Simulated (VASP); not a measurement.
# Ge2Sb2Te5: formation energy of Bi on the Te site

How easily does Bi on the Te site form in Ge2Sb2Te5? The host is relaxed first, then a supercell is run with and without the defect. The start is a computed cell from the Materials Project.

Main program and level: VASP 6.6.1; PBEsol; plane waves and PAW (Te, Sb, Ge), in the first sound run; inputs show where later runs differ.

Report form: the programs' logs are mostly left out.

## Step 1: The host crystal

Symmetry: P-3m1, No. 164, trigonal system. Conventional cell: a = 4.294 Å, b = 4.294 Å, c = 17.101 Å, α = 90.00°, β = 90.00°, γ = 120.00°. Nearest to Te lie 3 Sb at 3.01 Å. Nearest to Te lie 3 Ge at 3.00 Å and 3 Sb at 3.20 Å. Nearest to Te lie 6 Ge at 3.04 Å. Nearest to Sb lie 6 Te at 3.01 to 3.20 Å. Nearest to Ge lie 6 Te at 3.00 to 3.04 Å. Farther neighbours and most contacts between anions are not listed.

As a file:

```xyz
9
Lattice="4.2941 0.0000 0.0000 -2.1470 3.7188 0.0000 0.0000 0.0000 17.1013" Properties=species:S:1:pos:R:3 pbc="T T T"
Te    2.1470    1.2396    7.1807
Te    0.0000    2.4792    9.9206
Te    0.0000    2.4792    3.4466
Te    2.1470    1.2396   13.6547
Te    0.0000    0.0000    0.0000
Sb    0.0000    0.0000    5.4736
Sb    0.0000    0.0000   11.6278
Ge    2.1470    1.2396    1.7596
Ge    0.0000    2.4792   15.3417
```

## Step 2: Relaxing the host crystal

The later steps need the crystal at this functional's own lattice; a raised cutoff keeps the stress reliable while the cell changes.

INCAR reads:

```
SYSTEM = Ge2Sb2Te5
PREC = Normal
ENCUT = 350
EDIFF = 1E-05
NELM = 120
ISMEAR = 0
SIGMA = 0.05
LREAL = Auto
ALGO = Fast
GGA = PS
NBANDS = 33
LORBIT = 11
LWAVE = .FALSE.
LCHARG = .FALSE.
KPAR = 2
NCORE = 2
LASPH = .TRUE.
IBRION = 2
NSW = 40
ISIF = 3
EDIFFG = -0.03
POTIM = 0.4
```

POSCAR reads:

```
Ge2Sb2Te5
1.0
    4.2940644248      0.0000000000      0.0000000000
   -2.1470322124      3.7187688774      0.0000000000
    0.0000000000      0.0000000000     17.1013460000
Te Sb Ge
5 2 2
Direct
    0.6666666667      0.3333333333      0.4198920000
    0.3333333333      0.6666666667      0.5801080000
    0.3333333333      0.6666666667      0.2015420000
    0.6666666667      0.3333333333      0.7984580000
    0.0000000000      0.0000000000      0.0000000000
    0.0000000000      0.0000000000      0.3200680000
    0.0000000000      0.0000000000      0.6799320000
    0.6666666667      0.3333333333      0.1028950000
    0.3333333333      0.6666666667      0.8971050000
```

KPOINTS reads:

```
Automatic mesh
0
Gamma
4 4 1
0 0 0
```

Potentials, in the order of the species: Te, Sb and Ge (PBE family, release 64).

The run is started by

```sh
$ mpirun -np 4 vasp_std
```

Run time: 30 s. Hardware: 4 MPI ranks of AMD EPYC 7R13 (Zen 3), shared host; peak memory 0.57 GiB.

The gap is read on the k-mesh alone, so it is an upper bound where the band edges lie off the mesh. The gap is under twice the smearing width, so the edge states are partly filled and the run can't tell a small gap from a semimetal. The PAW data sets were made with PBE, which is usual practice but a small mismatch for other functionals. The data set Ge keeps the semicore shell frozen, which is cheaper and a little less accurate. The run keeps the 12 symmetry operations of its start, so it cannot find a distortion of lower symmetry.

The steps of the relaxation:

| step | energy less that of the first step (eV) | largest force (eV/Å) | pressure (GPa) | volume (Å³) |
| --- | --- | --- | --- | --- |
| 1 | 0.0000 | 0.2339 | -2.40 | 273.09 |
| 2 | -0.0933 | 0.2419 | 0.51 | 258.96 |
| 3 | -0.0968 | 0.1616 | 0.00 | 261.13 |
| 4 | -0.1014 | 0.1069 | 0.03 | 260.71 |
| 5 | -0.1064 | 0.0844 | 0.00 | 259.92 |
| 6 | -0.1038 | 0.1545 | 0.09 | 258.35 |
| 7 | -0.1077 | 0.0847 | 0.03 | 259.38 |
| 8 | -0.1092 | 0.0586 | 0.01 | 259.52 |
| 9 | -0.1097 | 0.0451 | -0.03 | 259.64 |
| 10 | -0.1097 | 0.0456 | -0.04 | 259.66 |
| 11 | -0.1100 | 0.0160 | 0.04 | 259.29 |

| conventional cell, symmetrised | before | after | change |
| --- | --- | --- | --- |
| a (Å) | 4.294 | 4.244 | -1.2 % |
| b (Å) | 4.294 | 4.244 | -1.2 % |
| c (Å) | 17.101 | 16.620 | -2.8 % |
| volume (Å³/atom) | 30.34 | 28.81 | -5.1 % |

The atoms that moved most (Å, as changes of fractional coordinates times the final cell):

| atom | dx | dy | dz | length |
| --- | --- | --- | --- | --- |
| Te4 | 0.000 | 0.000 | 0.032 | 0.032 |
| Te3 | 0.000 | 0.000 | -0.032 | 0.032 |
| Ge8 | 0.000 | 0.000 | -0.020 | 0.020 |
| Ge9 | 0.000 | 0.000 | 0.020 | 0.020 |
| Te1 | 0.000 | 0.000 | 0.019 | 0.019 |
| Te2 | 0.000 | 0.000 | -0.019 | 0.019 |
| Sb7 | 0.000 | 0.000 | 0.013 | 0.013 |
| Sb6 | 0.000 | 0.000 | -0.013 | 0.013 |

Final coordinates:

```xyz
9
Lattice="4.2443 0.0000 0.0000 -2.1222 3.6757 0.0000 0.0000 0.0000 16.6203" Properties=species:S:1:pos:R:3 pbc="T T T"
Te    2.1222    1.2252    6.9972
Te    0.0000    2.4505    9.6231
Te    0.0000    2.4505    3.3178
Te    2.1222    1.2252   13.3025
Te    0.0000    0.0000    0.0000
Sb    0.0000    0.0000    5.3068
Sb    0.0000    0.0000   11.3135
Ge    2.1222    1.2252    1.6904
Ge    0.0000    2.4505   14.9299
```

A gap read on the k-mesh alone can miss the band edges.

This step gave:

* electronic cycles: 70
* electrons: 48
* free energy (TOTEN): -37.72 eV
* energy at zero smearing: -37.72 eV
* Fermi energy: 6.581 eV
* metallic: no
* gap on the k-mesh: 0.08400 eV
* least direct gap on the k-mesh: 0.08400 eV

The run ended after 11 ionic steps, 0.110 eV below its first step, once forces and stress met EDIFFG = -0.03.

## Step 3: Relax the host again, on a new basis

The volume changed by more than 5 %, so the plane waves of the start no longer fit; a second relaxation removes that error.

INCAR: that of step 2 with these lines changed.

```diff
@@ -18,3 +18,3 @@
 IBRION = 2
-NSW = 40
+NSW = 30
 ISIF = 3
```

POSCAR reads:

```
Ge2Sb2Te5
1.0
    4.2443427752      0.0000000000      0.0000000000
   -2.1221713876      3.6757086658      0.0000000000
    0.0000000000      0.0000000000     16.6203038487
Te Sb Ge
5 2 2
Direct
    0.6666666667      0.3333333333      0.4210052386
    0.3333333333      0.6666666667      0.5789947614
    0.3333333333      0.6666666667      0.1996236641
    0.6666666667      0.3333333333      0.8003763359
    0.0000000000      0.0000000000      0.0000000000
    0.0000000000      0.0000000000      0.3192951100
    0.0000000000      0.0000000000      0.6807048900
    0.6666666667      0.3333333333      0.1017084390
    0.3333333333      0.6666666667      0.8982915610
```

KPOINTS is that of step 2.

The run is started by

```sh
$ mpirun -np 4 vasp_std
```

The job ended after 4.6 s (4 MPI ranks; peak memory 0.51 GiB).

Little changed from the start: no atom moved by 0.005 Å and no cell edge by 0.1 %.

Numbers from this step:

| Item | Value |
| --- | --- |
| electronic cycles | 12 |
| Fermi energy | 6.580 eV |
| gap on the k-mesh | 0.08380 eV |
| least direct gap on the k-mesh | 0.08380 eV |

The start already met the threshold, so nothing moved.

## Step 4: The perfect supercell

System of this step: Ge2Sb2Te5. The structure is trigonal, space group P-3m1 (No. 164). Conventional cell: a = 4.244 Å, b = 4.244 Å, c = 16.620 Å, α = 90.00°, β = 90.00°, γ = 120.00°. Te has 3 Sb at 2.98 Å nearest. Nearest to Te lie 3 Ge at 2.94 Å and 3 Sb at 3.16 Å. Nearest to Te lie 6 Ge at 2.98 Å. Sb has 6 Te at 2.98 to 3.16 Å nearest. Nearest to Ge lie 6 Te at 2.94 to 2.98 Å. Farther neighbours and most contacts between anions are not listed.

The same cell, mesh and cutoff without the defect give the energy to subtract and, in a gapped host, the band edges to count from, so that most errors cancel.

INCAR reads:

```
SYSTEM = Ge2Sb2Te5
PREC = Normal
ENCUT = 300
EDIFF = 1E-05
NELM = 120
ISMEAR = 1
SIGMA = 0.2
LREAL = Auto
ALGO = Fast
GGA = PS
NBANDS = 124
LORBIT = 11
LWAVE = .FALSE.
LCHARG = .FALSE.
KPAR = 4
LASPH = .TRUE.
```

POSCAR reads:

```
Ge2Sb2Te5
1.0
    8.4886855504      0.0000000000      0.0000000000
   -4.2443427752      7.3514173316      0.0000000000
    0.0000000000      0.0000000000     16.6203038487
Te Sb Ge
20 8 8
Direct
    0.3333333333      0.1666666667      0.4210052386
    0.3333333333      0.6666666666      0.4210052386
    0.8333333333      0.1666666667      0.4210052386
    0.8333333333      0.6666666666      0.4210052386
    0.1666666666      0.3333333334      0.5789947614
    0.1666666666      0.8333333334      0.5789947614
    0.6666666666      0.3333333334      0.5789947614
    0.6666666667      0.8333333334      0.5789947614
    0.1666666666      0.3333333334      0.1996236641
    0.1666666666      0.8333333334      0.1996236641
    0.6666666666      0.3333333334      0.1996236641
    0.6666666667      0.8333333334      0.1996236641
    0.3333333333      0.1666666667      0.8003763359
    0.3333333333      0.6666666666      0.8003763359
    0.8333333333      0.1666666667      0.8003763359
    0.8333333333      0.6666666666      0.8003763359
    0.0000000000      0.0000000000      0.0000000000
    0.0000000000      0.5000000000      0.0000000000
    0.5000000000      0.0000000000      0.0000000000
    0.5000000000      0.5000000000      0.0000000000
    0.0000000000      0.0000000000      0.3192951100
    0.0000000000      0.5000000000      0.3192951100
    0.5000000000      0.0000000000      0.3192951100
    0.5000000000      0.5000000000      0.3192951100
    0.0000000000      0.0000000000      0.6807048900
    0.0000000000      0.5000000000      0.6807048900
    0.5000000000      0.0000000000      0.6807048900
    0.5000000000      0.5000000000      0.6807048900
    0.3333333333      0.1666666667      0.1017084390
    0.3333333333      0.6666666666      0.1017084390
    0.8333333333      0.1666666667      0.1017084390
    0.8333333333      0.6666666666      0.1017084390
    0.1666666666      0.3333333334      0.8982915610
    0.1666666666      0.8333333334      0.8982915610
    0.6666666666      0.3333333334      0.8982915610
    0.6666666667      0.8333333334      0.8982915610
```

KPOINTS reads:

```
Automatic mesh
0
Gamma
3 3 2
0 0 0
```

The run is started by

```sh
$ mpirun -np 4 vasp_std
```

Elapsed: 69 s, on 4 MPI ranks; peak memory 1.6 GiB.

This step gave:

| Item | Value |
| --- | --- |
| electronic cycles | 14 |
| electrons | 192 |
| free energy (TOTEN) | -150.2571 eV |
| energy at zero smearing | -150.2656 eV |
| Fermi energy | 6.552 eV |

Force (size) by element, in eV/Å:

| element | atoms | mean | spread (r.m.s.) | least | largest |
| --- | --- | --- | --- | --- | --- |
| Te | 20 | 0.0294 | 0.0253 | 0.0000 | 0.0597 |
| Sb | 8 | 0.0504 | 0.0000 | 0.0504 | 0.0504 |
| Ge | 8 | 0.0593 | 0.0000 | 0.0593 | 0.0593 |

The atoms with the largest values:

| atom | x, y, z (Å) | force (eV/Å) |
| --- | --- | --- |
| Te1 | 2.12, 1.23, 7.00 | 0.0000, 0.0000, 0.0597 |
| Te2 | 0.00, 4.90, 7.00 | 0.0000, 0.0000, 0.0597 |
| Te3 | 6.37, 1.23, 7.00 | 0.0000, 0.0000, 0.0597 |
| Te4 | 4.24, 4.90, 7.00 | 0.0000, 0.0000, 0.0597 |
| Te5 | 0.00, 2.45, 9.62 | 0.0000, 0.0000, -0.0597 |
| Te6 | -2.12, 6.13, 9.62 | 0.0000, 0.0000, -0.0597 |
| Te7 | 4.24, 2.45, 9.62 | 0.0000, 0.0000, -0.0597 |
| Te8 | 2.12, 6.13, 9.62 | 0.0000, 0.0000, -0.0597 |

A spacing of under 0.3 eV between levels on this mesh is not given as a gap, since the run was smeared as a metal.

The host is treated as a metal, as its relaxation found a gap under 0.3 eV or none, and only the neutral defect is run.

## Step 5: Reference Bi

This step: PBEsol; plane waves and PAW (Bi) (VASP 6.6.1).

System of this step: Bi. The structure is trigonal, space group R-3m (No. 166). Conventional cell: a = 4.543 Å, b = 4.543 Å, c = 11.880 Å, α = 90.00°, β = 90.00°, γ = 120.00°. Nearest to Bi lie 6 Bi at 3.11 to 3.48 Å.

The reference for Bi is its crystal, relaxed at the cutoff of the large cell.

INCAR reads:

```
SYSTEM = Bi
PREC = Normal
ENCUT = 300
EDIFF = 1E-05
NELM = 120
ISMEAR = 1
SIGMA = 0.1
LREAL = Auto
ALGO = Fast
GGA = PS
NBANDS = 11
LORBIT = 11
LWAVE = .FALSE.
LCHARG = .FALSE.
KPAR = 4
LASPH = .TRUE.
IBRION = 2
NSW = 25
ISIF = 3
EDIFFG = -0.02
POTIM = 0.4
```

POSCAR reads:

```
Bi
1.0
    4.1716091133     -2.2716023873      0.0000000000
    4.1716091133      2.2716023873      0.0000000000
    2.9346338201      0.0000000000      3.7350266856
Bi
2
Direct
    0.7630000000      0.7630000000      0.7630000000
    0.2370000000      0.2370000000      0.2370000000
```

KPOINTS reads:

```
Automatic mesh
0
Gamma
7 7 7
0 0 0
```

Potentials, in the order of the species: Bi (PBE family, release 64).

The run is started by

```sh
$ mpirun -np 4 vasp_std
```

Elapsed: 17 s, on 4 MPI ranks; peak memory 0.47 GiB.

The data set Bi keeps the semicore shell frozen, which is cheaper and a little less accurate.

The steps of the relaxation:

| step | energy less that of the first step (eV) | largest force (eV/Å) | pressure (GPa) | volume (Å³) |
| --- | --- | --- | --- | --- |
| 1 | 0.0000 | 0.1649 | -1.38 | 70.79 |
| 2 | -0.0094 | 0.0431 | 0.48 | 68.32 |
| 3 | -0.0101 | 0.0021 | 0.09 | 68.82 |
| 4 | -0.0110 | 0.0087 | 0.05 | 68.84 |
| 5 | -0.0119 | 0.0272 | -0.08 | 68.90 |
| 6 | -0.0119 | 0.0241 | -0.07 | 68.89 |
| 7 | -0.0119 | 0.0227 | -0.05 | 68.89 |
| 8 | -0.0119 | 0.0213 | -0.07 | 68.89 |
| 9 | -0.0120 | 0.0245 | 0.03 | 68.74 |
| 10 | -0.0120 | 0.0248 | 0.01 | 68.67 |
| 11 | -0.0120 | 0.0273 | 0.14 | 68.53 |
| 12 | -0.0120 | 0.0266 | 0.11 | 68.61 |
| 13 | -0.0120 | 0.0261 | 0.11 | 68.63 |
| 14 | -0.0120 | 0.0257 | 0.10 | 68.65 |
| 15 | -0.0120 | 0.0254 | 0.08 | 68.66 |
| 16 | -0.0121 | 0.0192 | 0.05 | 68.64 |

| conventional cell, symmetrised | before | after | change |
| --- | --- | --- | --- |
| a (Å) | 4.543 | 4.535 | -0.2 % |
| b (Å) | 4.543 | 4.535 | -0.2 % |
| c (Å) | 11.880 | 11.563 | -2.7 % |
| volume (Å³/atom) | 35.39 | 34.32 | -3.0 % |

Final coordinates:

```cif
data_structure
_symmetry_space_group_name_H-M 'P 1'
_symmetry_Int_Tables_number 1
_cell_length_a 4.6594
_cell_length_b 4.6594
_cell_length_c 4.6594
_cell_angle_alpha 58.238
_cell_angle_beta 58.238
_cell_angle_gamma 58.238
_cell_volume 68.64
loop_
_atom_site_label
_atom_site_type_symbol
_atom_site_fract_x
_atom_site_fract_y
_atom_site_fract_z
_atom_site_occupancy
Bi1 Bi 0.76326 0.76326 0.76326 1
Bi2 Bi 0.23674 0.23674 0.23674 1
```

Numbers from this step:

| Quantity | Value |
| --- | --- |
| electronic cycles | 56 |
| electrons | 10 |
| free energy (TOTEN) | -8.600 eV |
| energy at zero smearing | -8.600 eV |
| Fermi energy | 5.221 eV |

The run ended after 16 ionic steps, 0.012 eV below its first step, once forces and stress met EDIFFG = -0.02.

A spacing of under 0.3 eV between levels on this mesh is not given as a gap, since the run was smeared as a metal.

Energy at zero smearing: -8.60038 eV.

## Step 6: Reference Te

This step: PBEsol; plane waves and PAW (Te) (VASP 6.6.1).

System of this step: Te. Symmetry: P3_121, No. 152, trigonal system. Conventional cell: a = 4.601 Å, b = 4.601 Å, c = 5.900 Å, α = 90.00°, β = 90.00°, γ = 120.00°. Nearest to Te lie 2 Te at 2.84 Å.

The reference for Te is its crystal, relaxed at the cutoff of the large cell.

INCAR: that of step 5 with these lines changed.

```diff
@@ -1,2 +1,2 @@
-SYSTEM = Bi
+SYSTEM = Te
 PREC = Normal
@@ -5,3 +5,3 @@
 NELM = 120
-ISMEAR = 1
+ISMEAR = 0
 SIGMA = 0.1
@@ -10,3 +10,3 @@
 GGA = PS
-NBANDS = 11
+NBANDS = 15
 LORBIT = 11
```

POSCAR reads:

```
Te
1.0
    4.6013525159      0.0000000000      0.0000000000
   -2.3006762580      3.9848881706      0.0000000000
    0.0000000000      0.0000000000      5.9000620010
Te
3
Direct
    0.2566971700      0.0000000000      0.3333333300
    0.0000000000      0.2566971700      0.6666666700
    0.7433028300      0.7433028300      0.0000000000
```

KPOINTS reads:

```
Automatic mesh
0
Gamma
7 7 5
0 0 0
```

The projector-augmented-wave data sets are Te (PBE family, release 64).

The run is started by

```sh
$ mpirun -np 4 vasp_std
```

The job ended after 28 s (4 MPI ranks; peak memory 0.57 GiB).

After so large a change of volume the plane waves of the start cell no longer fit, so the final stress carries a basis-set error. The run keeps the 6 symmetry operations of its start, so it cannot find a distortion of lower symmetry.

Relaxation path:

| step | energy less that of the first step (eV) | largest force (eV/Å) | pressure (GPa) | volume (Å³) |
| --- | --- | --- | --- | --- |
| 1 | 0.0000 | 0.1829 | -1.55 | 108.18 |
| 2 | -0.0286 | 0.3854 | 0.01 | 103.86 |
| 3 | -0.0297 | 0.4318 | 0.44 | 102.87 |
| 4 | -0.0567 | 0.3561 | 0.41 | 101.28 |
| 5 | -0.0958 | 0.2151 | 0.62 | 97.89 |
| 6 | -0.0835 | 0.0287 | 2.24 | 91.19 |
| 7 | -0.1058 | 0.1481 | 1.03 | 95.30 |
| 8 | -0.1030 | 0.0505 | -1.32 | 98.98 |
| 9 | -0.1127 | 0.0521 | -0.10 | 96.96 |
| 10 | -0.1127 | 0.0541 | -0.12 | 96.93 |
| 11 | -0.1110 | 0.1009 | 0.46 | 96.12 |
| 12 | -0.1127 | 0.0569 | -0.04 | 96.88 |
| 13 | -0.1132 | 0.0470 | -0.03 | 96.74 |
| 14 | -0.1141 | 0.0122 | 0.01 | 96.32 |

| conventional cell, symmetrised | before | after | change |
| --- | --- | --- | --- |
| a (Å) | 4.601 | 4.325 | -6.0 % |
| b (Å) | 4.601 | 4.325 | -6.0 % |
| c (Å) | 5.900 | 5.947 | +0.8 % |
| volume (Å³/atom) | 36.06 | 32.11 | -11.0 % |

The atoms that moved most (Å, as changes of fractional coordinates times the final cell):

| atom | dx | dy | dz | length |
| --- | --- | --- | --- | --- |
| Te2 | -0.059 | 0.102 | 0.000 | 0.118 |
| Te1 | 0.118 | 0.000 | 0.000 | 0.118 |
| Te3 | -0.059 | -0.102 | 0.000 | 0.118 |

Final coordinates:

```
Te
1.0
     4.32453    0.00000    0.00000
    -2.16226    3.74515    0.00000
     0.00000    0.00000    5.94730
Te
3
Direct
  0.28392 0.00000 0.33333
  0.00000 0.28392 0.66667
  0.71608 0.71608 0.00000
```

Numbers from this step:

```yaml
electronic_cycles: 100
electrons: 18
free_energy_toten: -10.58 eV
fermi_energy: 6.603 eV
gap_on_the_k_mesh: 0.4481 eV
least_direct_gap_on_the_k_mesh: 0.6182 eV
```

The run ended after 14 ionic steps, 0.114 eV below its first step, once forces and stress met EDIFFG = -0.02.

Energy at zero smearing: -10.57891 eV.

(Continued in part 2 of 2.)

[Lines on the potential files, build, host, timing and source positions are cut from VASP's logs without a mark.]

[Logs are printed without paths, hosts, clocks, repeated set-up lines and the standing remarks that a program may print on its own settings, such as how far it seeks lower states.]

[Hosts, paths, dates, database ids (printed as entryN), source tags and the programs' standing remarks are cut or masked in the printed files.]

[Runs that stopped without an error message from VASP are left out.]

[In band tables of VASP the shares of atoms and orbitals are scaled to a sum of 1 inside the atoms' spheres.]
